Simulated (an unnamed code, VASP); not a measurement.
# KAlH4: VASP beside the unnamed code, part 2 of 2

Aim: how closely do two programs agree when they are given the same cell, functional and k mesh?

VASP 6.6.1 and the unnamed code.

So far. Step 2 (VASP: single point, LDA): The run ends at a pressure of -1.52 GPa, with forces up to 0.46 eV/Å.

## Step 3: unnamed code: single point, LDA

Level of this step: the unnamed code beside VASP: Kohn-Sham DFT, plane waves, LDA (unnamed code).

The unnamed code runs on its default PAW (the set named soft_2) files.

The same cell, functional (in two slightly different forms), mesh and smearing now go to the unnamed code, which takes its cutoff from its data sets.

The input, input.yaml:

```yaml
crystal:
  lattice:
    - [8.823, 0.0, 0.0]
    - [0.0, 5.859, 0.0]
    - [0.0, 0.0, 7.387]
  atoms:
    - { symbol: K, position: [0.828, 0.75, 0.835] }
    - { symbol: K, position: [0.172, 0.25, 0.165] }
    - { symbol: K, position: [0.672, 0.25, 0.335] }
    - { symbol: K, position: [0.328, 0.75, 0.665] }
    - { symbol: Al, position: [0.571, 0.25, 0.823] }
    - { symbol: Al, position: [0.429, 0.75, 0.177] }
    - { symbol: Al, position: [0.929, 0.75, 0.323] }
    - { symbol: Al, position: [0.071, 0.25, 0.677] }
    - { symbol: H, position: [0.587, 0.75, 0.064] }
    - { symbol: H, position: [0.413, 0.25, 0.936] }
    - { symbol: H, position: [0.913, 0.25, 0.564] }
    - { symbol: H, position: [0.087, 0.75, 0.436] }
    - { symbol: H, position: [0.94, 0.974, 0.193] }
    - { symbol: H, position: [0.06, 0.474, 0.807] }
    - { symbol: H, position: [0.56, 0.026, 0.693] }
    - { symbol: H, position: [0.44, 0.526, 0.307] }
    - { symbol: H, position: [0.06, 0.026, 0.807] }
    - { symbol: H, position: [0.94, 0.526, 0.193] }
    - { symbol: H, position: [0.44, 0.974, 0.307] }
    - { symbol: H, position: [0.56, 0.474, 0.693] }
    - { symbol: H, position: [0.217, 0.25, 0.544] }
    - { symbol: H, position: [0.783, 0.75, 0.456] }
    - { symbol: H, position: [0.283, 0.75, 0.044] }
    - { symbol: H, position: [0.717, 0.25, 0.956] }
hamiltonian:
  xc: lda
  pseudopotentials: { kind: paw }
kpoints:
  mp_grid: { grid: [2, 3, 3] }
scf:
  occupations: { method: gaussian, width: 0.01 }
  n_extra_bands: 10
output:
  forces: true
  stress: true
  eigenvalues: true
  write_density: true
  write_potential: true
  elf: true
  volumetric_format: npy
```

Command:

```sh
$ dft run input.yaml --threads 8 --pin off --max-ram 18432MiB --backend cpu --events-out ev --progress --plain --runs-dir out
```

Numbers of over 12 decimals in the logs are rounded to 6 here.

Log:

```text
scf.n_extra_bands = 10 over 32 filled bands (N_el = 64.0): the run solves 42 bands
Engine: dft, aarch64-unknown-linux-gnu
Pseudopotentials: kind: paw
Pseudopotential: K, paw, valence charge 9, recommended cutoff 420 eV (normal), K.paw
Pseudopotential: Al, paw, valence charge 3, recommended cutoff 420 eV (normal), Al.paw
Pseudopotential: H, paw, valence charge 1, recommended cutoff 420 eV (normal), H.paw
Functional definition: SPW92
  exchange = slater_x
  correlation = pw_c
Crystal: 24 atoms, lattice volume = 381.863 Å³
Basis set: ecut = 420 eV, 7507 PW (Γ)
Bands: 42, of which v1, the nominal top of the filled ones, is band 32 counted from 1 (31 counted from 0)
Symmetry: 8 space group operations
Space group: Pnma (ITA 62), of the structure as read, at distance tolerance 7.3e-5 Å
k-points: 8 of 18
Non-local potential: K, projectors of the file, l = 0: 3, l = 1: 2, l = 2: 2
Non-local potential: Al, projectors of the file, l = 0: 2, l = 1: 2, l = 2: 1
Non-local potential: H, projectors of the file, l = 0: 2, l = 1: 1
PAW form: soft (Blöchl's): semilocal exchange-correlation on the pseudo side does not see the compensation charge
PAW frozen core: K, regenerated for the run's functional, and the local potential with it (the file was generated under x = pbe(κ = 0.804, μ = 0.219515), c = pbe(β = 0.066725))
PAW frozen core: Al, regenerated for the run's functional, and the local potential with it (the file was generated under x = pbe(κ = 0.804, μ = 0.219515), c = pbe(β = 0.066725))
PAW one-centre angular grid: K, 110 points (default); XC on 64 Gauss nodes
PAW one-centre angular grid: Al, 110 points (default); XC on 64 Gauss nodes
PAW one-centre angular grid: H, 110 points (default); XC on 64 Gauss nodes
Initial density: superposition of atomic densities (neutral atoms: chi_scale 0, normalization atom), corrected by the library's trained network
Initial wavefunctions: pseudopotential atomic-orbital guess
Functional: x = slater, c = lda
SCF iter   1: F=—  HF=-8290.493403 eV  |F-HF|=—  |Δ(HF+E_count)|=         —  Δρ=1.04e-2  dr2=3.27e-1  ethr=1.77e-3  ⟨swp⟩=10.0  Hψ=1762  notcnv=0
preconditioner: auto → Resta (q_TF=auto, 2.026 Å⁻¹)  ε∞=2.5  [insulator: Δε(μ)=4.542 eV  Ē_g=11.551 eV  σ=0.010 eV  W_gap=1.00  n_scr=54 (ndim 8)  ℏωp=14.2 eV  f_vac=0.003  D(μ)=0.00/eV (n_scr^D=0)  ε∞_Penn≈2.5]
SCF iter   2: F=—  HF=-8290.396037 eV  |F-HF|=—  |Δ(HF+E_count)|=   9.74e-2  Δρ=4.22e-3  dr2=5.77e-2  ethr=5.11e-4  ⟨swp⟩=1.0  Hψ=400  notcnv=0  defer=6
SCF iter   3: F=—  HF=-8290.377452 eV  |F-HF|=—  |Δ(HF+E_count)|=   1.86e-2  Δρ=3.97e-4  dr2=4.32e-4  ethr=9.02e-5  ⟨swp⟩=2.0  Hψ=478  notcnv=0  defer=32
SCF iter   4: F=—  HF=-8290.377652 eV  |F-HF|=—  |Δ(HF+E_count)|=   2.00e-4  Δρ=7.04e-5  dr2=2.28e-5  ethr=6.75e-7  ⟨swp⟩=2.0  Hψ=432  notcnv=0  defer=32
SCF iter   5: F=—  HF=-8290.377463 eV  |F-HF|=—  |Δ(HF+E_count)|=   1.89e-4  Δρ=9.95e-6  dr2=4.43e-7  ethr=3.56e-8  ⟨swp⟩=2.0  Hψ=399  notcnv=0  defer=32
SCF iter   6: F=-8290.377463 eV  HF=-8290.377463 eV  |F-HF|=1.24e-8  |Δ(HF+E_count)|=   9.26e-8  Δρ=4.01e-6  dr2=4.55e-8  ethr=1.56e-10  ⟨swp⟩=14.9  Hψ=2417  notcnv=0
SCF 1 converged in 6 iterations: F = -8290.377463 eV  dr2 = 4.55e-8
  greatest PAW one-centre occupation: 0.985 electrons in one spin orbital (limit 2), on the K atom at site 3 (counted from 0), in its partial waves of l = 0
SCF converged after 6 iterations
Free energy (F): -8290.377463 eV
Harris-Foulkes:  -8290.377463 eV  (|F-HF|=1.24e-8)
Internal energy: -8290.377463 eV  (E = F + TS)
E sigma→0 (E₀):  -8290.377463 eV
Fermi energy:    1.620400 eV
--- Per-component energies (eV) ---
  E_band       = -601.082750
  E_kinetic    = 1309.058262
  E_local      = -2983.660435  (includes V_loc(G=0)·N_el)
  E_nonlocal   = 129.051839
  E_hartree    = 1018.520338
  E_xc         = -822.039702
  E_vxc        = -944.530193  (∫ρ·V_xc dr)
  E_paw        = -4752.165151  (= ΣΔE_a)
  E_vpaw       = -148.028349  (= ΣTr[D̂ρ^β])
  E_aug_tail   = -0.018478  (compensation charges beyond the density's cutoff)
  E_ewald      = -2190.377002
  E_core_change = 1.252866  (= ΣΔE_core)
  E_smearing   = -0.000000  (= −TS)
  E_closure    = 0.000000  (closes the sum)
  Σ components = -8290.377463   (vs F -8290.377463, Δ=0.00e0)
--- Forces (eV/Å), atoms counted from 1 ---
  atom   1  K     -0.09276883     0.00000000     0.00154220
  atom   2  K      0.09276883     0.00000000    -0.00154220
  atom   3  K      0.09276883     0.00000000     0.00154220
  atom   4  K     -0.09276883     0.00000000    -0.00154220
  atom   5  Al    -0.46188425     0.00000000     0.02576218
  atom   6  Al     0.46188425     0.00000000    -0.02576218
  atom   7  Al     0.46188425     0.00000000     0.02576218
  atom   8  Al    -0.46188425     0.00000000    -0.02576218
  atom   9  H      0.17695551     0.00000000    -0.21804304
  atom  10  H     -0.17695551     0.00000000     0.21804304
  atom  11  H     -0.17695551     0.00000000    -0.21804304
  atom  12  H      0.17695551     0.00000000     0.21804304
  atom  13  H     -0.26785821     0.12245347    -0.10812603
  atom  14  H      0.26785821     0.12245347     0.10812603
  atom  15  H      0.26785821    -0.12245347    -0.10812603
  atom  16  H     -0.26785821    -0.12245347     0.10812603
  atom  17  H      0.26785821    -0.12245347     0.10812603
  atom  18  H     -0.26785821    -0.12245347    -0.10812603
  atom  19  H     -0.26785821     0.12245347     0.10812603
  atom  20  H      0.26785821     0.12245347    -0.10812603
  atom  21  H      0.15996470     0.00000000    -0.01583217
  atom  22  H     -0.15996470     0.00000000     0.01583217
  atom  23  H     -0.15996470     0.00000000    -0.01583217
  atom  24  H      0.15996470     0.00000000     0.01583217
  max |Σ_I F_I| component: 8.33e-17 eV/Å
--- Stress (GPa, compression-positive) ---
       -1.368938       0.000000       0.000000
        0.000000      -1.332673       0.000000
        0.000000       0.000000      -1.316771
  P = ⅓ Tr σ = -1.3395 GPa (-13.395 kbar)
--- Band table (eV; the first three rows and the last of 8) ---
  k-point 0: bands = [... 28 lower, -1.1398, -1.1021, -1.0968, -0.9605, 3.9607, 4.3510, 4.4834, 4.5732, ... 6 higher]
  k-point 1: bands = [... 28 lower, -1.2943, -1.2442, -1.0233, -0.9750, 4.1482, 4.1992, 4.4225, 4.7450, ... 6 higher]
  k-point 2: bands = [... 28 lower, -1.2933, -1.1700, -1.0955, -0.9046, 4.2912, 4.5437, 4.6445, 4.7041, ... 6 higher]
  k-point 7: bands = [... 28 lower, -1.0855, -1.0855, -0.9227, -0.9227, 4.2760, 4.2760, 4.5377, 4.5377, ... 6 higher]
```

Run time: 1.8 s. Hardware: 8 threads of Arm Neoverse V2, shared host; peak memory 0.96 GiB; 11 s of CPU time.

The run ends at a pressure of -1.34 GPa, with forces up to 0.46 eV/Å.

## Step 4: Side by side

Known differences besides the PAW data sets themselves: the two LDA forms differ slightly; the cutoff is 420 eV in the unnamed code and 400 eV in VASP (PREC = Accurate, projectors in real space); the unnamed code makes its cores anew for this functional, VASP keeps those of its PBE data sets. Total energies have different zeros and are not compared.

The two programs side by side:

| quantity | unnamed code | VASP | difference |
| --- | --- | --- | --- |
| pressure (GPa) | -1.34 | -1.52 | +0.19 |
| gap on the k mesh (eV) | 4.681 | 4.671 | +0.010 |

Forces on 10 of the 24 atoms, picked by the larger force of the two programs (eV/Å; atoms numbered as in POSCAR):

| atom | unnamed code x, y, z | VASP x, y, z |
| --- | --- | --- |
| Al5 | -0.462, 0.000, 0.026 | -0.457, 0.000, 0.027 |
| Al6 | 0.462, 0.000, -0.026 | 0.457, 0.000, -0.027 |
| Al7 | 0.462, 0.000, 0.026 | 0.457, 0.000, 0.027 |
| Al8 | -0.462, 0.000, -0.026 | -0.457, 0.000, -0.027 |
| H13 | -0.268, 0.122, -0.108 | -0.268, 0.152, -0.131 |
| H14 | 0.268, 0.122, 0.108 | 0.268, 0.152, 0.131 |
| H15 | 0.268, -0.122, -0.108 | 0.268, -0.152, -0.131 |
| H16 | -0.268, -0.122, 0.108 | -0.268, -0.152, 0.131 |
| H19 | -0.268, 0.122, 0.108 | -0.268, 0.152, 0.131 |
| H20 | 0.268, 0.122, -0.108 | 0.268, 0.152, -0.131 |

The forces differ by 18 meV/Å r.m.s., which is 10.0 % of the r.m.s. force of 0.18 eV/Å (both taken over all components). The unnamed code's pressure holds a Pulay correction of 0.08 GPa; VASP's holds none.

## Step 5: Further runs

The difference is large enough to ask for its cause, so further runs change the set-up of one program at a time, as the table lists.

| run | r.m.s. force difference (meV/Å) |
| --- | --- |
| as above | 18 |
| cores kept as stored, as VASP does, whose cores stay as stored | 8.9 |
| unnamed code's larger PAW set (cutoff 1050 eV) | 22 |
| norm-conserving potentials (cutoff 1007 eV) | 32 |

Wall times of the further runs, in the table's order: the unnamed code 1.8 s, the unnamed code 7.9 s and the unnamed code 4.6 s, on 8 threads of Arm Neoverse V2, shared host.

## Step 6: Outcome

| Property | Result |
| --- | --- |
| r.m.s. force difference (single point, LDA) | 18 meV/Å |

**Reading.** The r.m.s. force difference is 18 meV/Å (single point, LDA), beyond the 12 meV/Å picked in this series as the mark of a large difference. For single point, LDA: with cores kept as stored, as VASP does, whose cores stay as stored the r.m.s. force difference shrinks in size, from 18 to 8.9 meV/Å. Differences of this kind measure data sets and numerical settings, not the functional's error against experiment.

[Lines on the potential files, build, host, timing and source positions are cut from VASP's logs without a mark.]

[Logs are printed without paths, hosts, clocks, repeated set-up lines and the standing remarks that a program may print on its own settings, such as how far it seeks lower states.]

[Hosts, paths, dates, database ids (printed as entryN), source tags and the programs' standing remarks are cut or masked in the printed files.]
